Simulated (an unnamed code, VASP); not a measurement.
# SnS2 (Berndtite-2T) in two plane-wave programs

Aim: how closely do two programs agree when they are given the same cell, functional and k mesh? The cell comes out of the VASP series on this material, whose earlier steps may have relaxed, scaled or displaced it; both programs get it as it stands.

Method: plane waves, with VASP 6.6.1 beside it; zone-centre phonons at PBE with D3(BJ), in the unnamed code.

## 1. Starting point

It takes space group P-3m1 (No. 164, trigonal). The conventional cell has a = 3.666 Å, b = 3.666 Å, c = 5.807 Å, α = 90.00°, β = 90.00°, γ = 120.00°. Sn has 6 S at 2.58 Å nearest. Nearest to S lie 3 Sn at 2.58 Å. Farther neighbours and most contacts between anions are not listed.

Coordinates:

```cif
data_structure
_symmetry_space_group_name_H-M 'P 1'
_symmetry_Int_Tables_number 1
_cell_length_a 3.6657
_cell_length_b 3.6657
_cell_length_c 5.8071
_cell_angle_alpha 90.000
_cell_angle_beta 90.000
_cell_angle_gamma 120.000
_cell_volume 67.58
loop_
_atom_site_label
_atom_site_type_symbol
_atom_site_fract_x
_atom_site_fract_y
_atom_site_fract_z
_atom_site_occupancy
Sn1 Sn 0.00000 0.00000 0.00000 1
S2 S 0.33333 0.66667 0.25472 1
S3 S 0.66667 0.33333 0.74528 1
```

## 2. VASP: zone-centre phonons, PBE with D3(BJ)

Second derivatives magnify differences that forces hide, and they need a tight electronic threshold.

Lines of VASP's logs that name or quote its potential files are left out.

File INCAR:

```
SYSTEM = SnS2
PREC = Accurate
ENCUT = 400
EDIFF = 1E-08
NELM = 100
ISMEAR = 0
SIGMA = 0.05
LREAL = .FALSE.
ALGO = Normal
GGA = PE
IVDW = 12
NBANDS = 19
LORBIT = 11
LWAVE = .FALSE.
LCHARG = .FALSE.
KPAR = 2
IBRION = 6
NFREE = 2
POTIM = 0.015
ISIF = 2
NSW = 1
```

File POSCAR:

```
SnS2
1.0
    3.6656858516      0.0000000000      0.0000000000
   -1.8328429258      3.1745770698      0.0000000000
    0.0000000000      0.0000000000      5.8070659401
Sn S
1 2
Direct
    0.0000000000      0.0000000000      0.0000000000
    0.3333333333      0.6666666667      0.2547193894
    0.6666666667      0.3333333333      0.7452806106
```

File KPOINTS:

```
Automatic mesh
0
Gamma
14 14 8
0 0 0
```

Potentials, in the order of the species: Sn_d and S (PBE family, release 64).

On the command line:

```console
> mpirun -np 2 vasp_std
```

Numbers of over 12 decimals in the logs are rounded to 6 here.

The log of the run:

```text
[banner, memory and clock lines left out]
running    2 mpi-ranks, on    1 nodes
 distrk:  each k-point on    1 cores,    2 groups
 distr:  one band on    1 cores,    1 groups

 POSCAR found type information on POSCAR SnS
 POSCAR found :  2 types and       3 ions
 LDA part: xc-table for (Slater+PW92), standard interpolation
 POSCAR, INCAR and KPOINTS ok, starting setup
 FFT: planning ... GRIDC
 FFT: planning ... GRID_SOFT
 FFT: planning ... GRID
 WAVECAR not read
 entering main loop
       N       E                     dE             d eps       ncg     rms          rms(c)
DAV:   1     0.188367114909E+03    0.18837E+03   -0.10875E+04  6510   0.138E+03
DAV:   2     0.709057386577E+01   -0.18128E+03   -0.17524E+03  6971   0.357E+02
DAV:   3    -0.129731978341E+02   -0.20064E+02   -0.19694E+02  7889   0.111E+02
DAV:   4    -0.136335216614E+02   -0.66032E+00   -0.65906E+00  7897   0.214E+01
DAV:   5    -0.136517599487E+02   -0.18238E-01   -0.18236E-01  9124   0.353E+00    0.865E+00
DAV:   6    -0.131729267497E+02    0.47883E+00   -0.10217E+00  9716   0.111E+01    0.623E+00
DAV:   7    -0.131486454103E+02    0.24281E-01   -0.28814E-01  7659   0.341E+00    0.205E+00
DAV:   8    -0.131480592188E+02    0.58619E-03   -0.26162E-02  8561   0.160E+00    0.632E-01
DAV:   9    -0.131484423418E+02   -0.38312E-03   -0.27709E-03  7420   0.400E-01    0.159E-01
DAV:  10    -0.131484436499E+02   -0.13080E-05   -0.35999E-04  8225   0.130E-01    0.665E-02
DAV:  11    -0.131484973369E+02   -0.53687E-04   -0.76783E-05  6956   0.544E-02    0.207E-02
DAV:  12    -0.131484976636E+02   -0.32672E-06   -0.33635E-06  8554   0.130E-02    0.157E-02
DAV:  13    -0.131484994637E+02   -0.18001E-05   -0.35501E-06  6963   0.135E-02    0.624E-03
DAV:  14    -0.131484994687E+02   -0.49918E-08   -0.85800E-08  8197   0.203E-03
   1 F= -.14134904E+02 E0= -.14134904E+02  d E =-.644264E-14
[... from here on, the cycles between the ionic steps are left out ...]
   2 F= -.14134209E+02 E0= -.14134209E+02  d E =-.621441E-14
   3 F= -.14134209E+02 E0= -.14134209E+02  d E =-.619664E-14
   4 F= -.14132979E+02 E0= -.14132979E+02  d E =-.764999E-14
   5 F= -.14132979E+02 E0= -.14132979E+02  d E =-.764553E-14
   6 F= -.14134452E+02 E0= -.14134452E+02  d E =-.101439E-14
   7 F= -.14134452E+02 E0= -.14134452E+02  d E =-.101439E-14
   8 F= -.14133769E+02 E0= -.14133769E+02  d E =-.379110E-12
 Finite differences progress:
  Degree of freedom:   4/  4
  Displacement:        1/  2
  Total:               7/  8
 bond charge predicted
       N       E                     dE             d eps       ncg     rms          rms(c)
DAV:   1    -0.131444888623E+02    0.26899E-02   -0.92584E-01  6384   0.401E+00    0.618E-01
DAV:   2    -0.131476732161E+02   -0.31844E-02   -0.41403E-02  7470   0.121E+00    0.118E-01
DAV:   3    -0.131476668263E+02    0.63898E-05   -0.16120E-03  8110   0.257E-01    0.894E-02
DAV:   4    -0.131476204357E+02    0.46391E-04   -0.12833E-04  7610   0.634E-02    0.561E-02
DAV:   5    -0.131476102517E+02    0.10184E-04   -0.36303E-05  7989   0.358E-02    0.161E-02
DAV:   6    -0.131476107171E+02   -0.46535E-06   -0.12424E-05  8473   0.206E-02    0.173E-02
DAV:   7    -0.131476105454E+02    0.17165E-06   -0.52889E-06  6875   0.130E-02    0.424E-03
DAV:   8    -0.131476106399E+02   -0.94473E-07   -0.53145E-07  7372   0.463E-03    0.351E-03
DAV:   9    -0.131476106761E+02   -0.36181E-07   -0.53586E-08  7701   0.158E-03    0.121E-03
DAV:  10    -0.131476106697E+02    0.63314E-08   -0.25476E-08  5709   0.929E-04
   9 F= -.14133828E+02 E0= -.14133828E+02  d E =-.618977E-15
 Finite differences progress:
  Degree of freedom:   4/  4
  Displacement:        2/  2
  Total:               8/  8
```

Parts of OUTCAR (step 2):

```text
ion  position               nearest neighbor table
   1  0.000  0.000  0.000-   2 2.58   3 2.58   3 2.58   2 2.58   3 2.58   2 2.58
   2  0.333  0.667  0.255-   1 2.58   1 2.58   1 2.58
   3  0.667  0.333  0.745-   1 2.58   1 2.58   1 2.58

  LATTYP: Found a hexagonal cell.
 ALAT       =     3.6656858516
 C/A-ratio  =     1.5841690137

 Subroutine GETGRP returns: Found 12 space group operations
 (whereof 12 operations were pure point group operations)

The static configuration has the point symmetry D_3d.

 Found    168 irreducible k-points:

   k-points           NKPTS =    168   k-points in BZ     NKDIM =    168   number of bands    NBANDS=     19

   dimension x,y,z NGX =    24 NGY =   24 NGZ =   40
   dimension x,y,z NGXF=    48 NGYF=   48 NGZF=   80

   ENCUT  =  400.0 eV  29.40 Ry    5.42 a.u.   5.98  5.98  9.47*2*pi/ulx,y,z

   NELECT =      26.0000    total number of electrons

 k-points in reciprocal lattice and weights: Automatic mesh
   0.00000000  0.00000000  0.00000000       0.001
   0.07142857  0.00000000  0.00000000       0.004
   0.14285714  0.00000000  0.00000000       0.004
   0.21428571 -0.00000000  0.00000000       0.004
   0.28571429  0.00000000  0.00000000       0.004
   0.35714286  0.00000000  0.00000000       0.004
   0.42857143 -0.00000000  0.00000000       0.004
   0.50000000 -0.00000000  0.00000000       0.002
   0.07142857  0.07142857  0.00000000       0.004
[...]
0.28571429  0.28571429  0.50000000       0.004
   0.35714286  0.28571429  0.50000000       0.004

 Edisp (eV)   -0.98659

 average (electrostatic) potential at core
       1-101.7522       2 -85.7308       3 -85.6888

 E-fermi :   5.1185

 k-point     1 :       0.0000    0.0000    0.0000
  band No.  band energies     occupation
    ...
      9       4.1047      2.00000
     10       4.1047      2.00000
     11       4.3599      2.00000
     12       4.3599      2.00000
     13       4.8558      2.00000
     14       6.6082      0.00000
     15       8.3694      0.00000
     16      10.1702      0.00000
     17      10.1702      0.00000
     18      13.8321      0.00000
    ...

 k-point     2 :       0.0714    0.0000    0.0000
  band No.  band energies     occupation
    ...
      9       3.5340      2.00000
     10       3.8607      2.00000
     11       4.1728      2.00000
     12       4.4992      2.00000
     13       4.8612      2.00000
     14       6.9736      0.00000
     15       8.6765      0.00000
     16      10.0031      0.00000
     17      10.2763      0.00000
     18      13.7610      0.00000
    ...

 k-point     3 :       0.1429    0.0000    0.0000
  band No.  band energies     occupation
    ...
      9       2.5658      2.00000
     10       3.4707      2.00000
     11       3.5902      2.00000
     12       4.6077      2.00000
     13       4.8250      2.00000
     14       7.5032      0.00000
     15       9.1357      0.00000
     16      10.0096      0.00000
     17      10.5332      0.00000
     18      12.9110      0.00000
    ...

 Edisp (eV)   -0.98622

  Total       0.11352     0.11352     0.19499     0.00000     0.00000     0.00000
  in kB       2.69134     2.69134     4.62312     0.00000     0.00000     0.00000
  external pressure =        3.34 kB  Pullay stress =        0.00 kB

  energy-cutoff  :      400.00
  volume of cell :       67.58
      direct lattice vectors                 reciprocal lattice vectors
     3.665685852  0.000000000  0.000000000     0.272800245  0.157501295  0.000000000
    -1.832842926  3.174577070  0.000000000     0.000000000  0.315002590  0.000000000
     0.000000000  0.000000000  5.807065940     0.000000000  0.000000000  0.172204003

 POSITION                                       TOTAL-FORCE (eV/Angst)
 -----------------------------------------------------------------------------------
      0.00000      0.00000      0.00000         0.000000      0.000000     -0.129556
     -0.00000      2.11638      1.46417        -0.000000      0.000000      0.147106
      1.83284      1.05819      4.32789         0.000000     -0.000000     -0.017550
 -----------------------------------------------------------------------------------
    total drift:                                0.000000      0.000000     -0.000038

  FREE ENERGIE OF THE ION-ELECTRON SYSTEM (eV)
  ---------------------------------------------------
  free  energy   TOTEN  =       -14.1338280944 eV

  energy  without entropy=      -14.1338280944  energy(sigma->0) =      -14.13382809

 Eigenvectors and eigenvalues of the dynamical matrix
 ----------------------------------------------------

   1 f  =   10.034115 THz    63.046206 2PiTHz  334.702061 cm-1    41.497748 meV
             X         Y         Z           dx          dy          dz
      0.000000  0.000000  0.000000     0.000000   -0.000000   -0.592712
     -0.000000  2.116385  1.479172     0.000000   -0.000000    0.569514
      1.832843  1.058192  4.327894    -0.000000    0.000000    0.569514

   2 f  =    9.232513 THz    58.009590 2PiTHz  307.963486 cm-1    38.182589 meV
             X         Y         Z           dx          dy          dz
      0.000000  0.000000  0.000000     0.000000   -0.000000    0.000000
     -0.000000  2.116385  1.479172     0.000000   -0.000000    0.707107
      1.832843  1.058192  4.327894    -0.000000    0.000000   -0.707107

   3 f  =    6.201216 THz    38.963391 2PiTHz  206.850308 cm-1    25.646158 meV
             X         Y         Z           dx          dy          dz
      0.000000  0.000000  0.000000    -0.000000    0.000000   -0.000000
     -0.000000  2.116385  1.479172     0.000003    0.707107   -0.000000
      1.832843  1.058192  4.327894    -0.000003   -0.707107   -0.000000

   4 f  =    6.201216 THz    38.963391 2PiTHz  206.850308 cm-1    25.646158 meV
             X         Y         Z           dx          dy          dz
      0.000000  0.000000  0.000000    -0.000000    0.000000   -0.000000
     -0.000000  2.116385  1.479172    -0.707107    0.000003    0.000000
      1.832843  1.058192  4.327894     0.707107   -0.000003   -0.000000

   5 f  =    6.040132 THz    37.951272 2PiTHz  201.477132 cm-1    24.979969 meV
             X         Y         Z           dx          dy          dz
      0.000000  0.000000  0.000000     0.000004    0.593772   -0.000000
     -0.000000  2.116385  1.479172    -0.000004   -0.568962   -0.000000
      1.832843  1.058192  4.327894    -0.000004   -0.568962   -0.000000

   6 f  =    6.040132 THz    37.951272 2PiTHz  201.477132 cm-1    24.979969 meV
             X         Y         Z           dx          dy          dz
      0.000000  0.000000  0.000000    -0.593772    0.000004   -0.000000
     -0.000000  2.116385  1.479172     0.568962   -0.000004    0.000000
      1.832843  1.058192  4.327894     0.568962   -0.000004   -0.000000

   7 f/i=    0.005849 THz     0.036750 2PiTHz    0.195097 cm-1     0.024189 meV
             X         Y         Z           dx          dy          dz
      0.000000  0.000000  0.000000    -0.000000    0.000000    0.805415
     -0.000000  2.116385  1.479172    -0.000000    0.000000    0.419111
      1.832843  1.058192  4.327894    -0.000000    0.000000    0.419111

   8 f/i=    0.011478 THz     0.072115 2PiTHz    0.382849 cm-1     0.047467 meV
             X         Y         Z           dx          dy          dz
      0.000000  0.000000  0.000000    -0.773984   -0.219960   -0.000000
     -0.000000  2.116385  1.479172    -0.403868   -0.114776   -0.000000
      1.832843  1.058192  4.327894    -0.403868   -0.114776   -0.000000

   9 f/i=    0.011478 THz     0.072115 2PiTHz    0.382849 cm-1     0.047467 meV
             X         Y         Z           dx          dy          dz
      0.000000  0.000000  0.000000     0.219960   -0.773984    0.000000
     -0.000000  2.116385  1.479172     0.114776   -0.403868    0.000000
      1.832843  1.058192  4.327894     0.114776   -0.403868    0.000000

 ELASTIC MODULI CONTR FROM IONIC RELAXATION (kBar)
 Direction    XX          YY          ZZ          XY          YZ          ZX
 --------------------------------------------------------------------------------
 XX        -173.2971   -167.0427   -393.5127     -0.0000     32.5669      0.0000
 YY        -167.0427   -173.2971   -393.5127     -0.0000    -32.5669      0.0000
 ZZ        -393.5127   -393.5127   -909.9862     -0.0000     -0.0000      0.0000
 XY          -0.0000     -0.0000     -0.0000     -3.1272     -0.0000     32.5669
 YZ          32.5669    -32.5669     -0.0000     -0.0000   -339.1510      0.0000
 ZX           0.0000      0.0000      0.0000     32.5669      0.0000   -339.1511
 --------------------------------------------------------------------------------

 total charge
# of ion       s       p       d       tot
------------------------------------------
    1        1.022   1.036  10.141  12.199
    2        1.367   2.335   0.000   3.702
    3        1.367   2.335   0.000   3.702
--------------------------------------------------
tot          3.755   5.706  10.141  19.602

[... 3 further parts left out ...]
```

CONTCAR:

```
SnS2
   1.00000000000000
     3.6656858516000002    0.0000000000000000    0.0000000000000000
    -1.8328429258000001    3.1745770698000002    0.0000000000000000
     0.0000000000000000    0.0000000000000000    5.8070659401000002
  Sn              S
     1     2
Direct
     0.0000000000000000    0.0000000000000000    0.0000000000000000
     0.3333333332999970    0.6666666667000030    0.2521363293564746
     0.6666666667000030    0.3333333332999970    0.7452806105999983
```

(Part 1 of 2 ends here.)

[Lines on the potential files, build, host, timing and source positions are cut from VASP's logs without a mark.]

[Logs are printed without paths, hosts, clocks, repeated set-up lines and the standing remarks that a program may print on its own settings, such as how far it seeks lower states.]

[Hosts, paths, dates, database ids (printed as entryN), source tags and the programs' standing remarks are cut or masked in the printed files.]
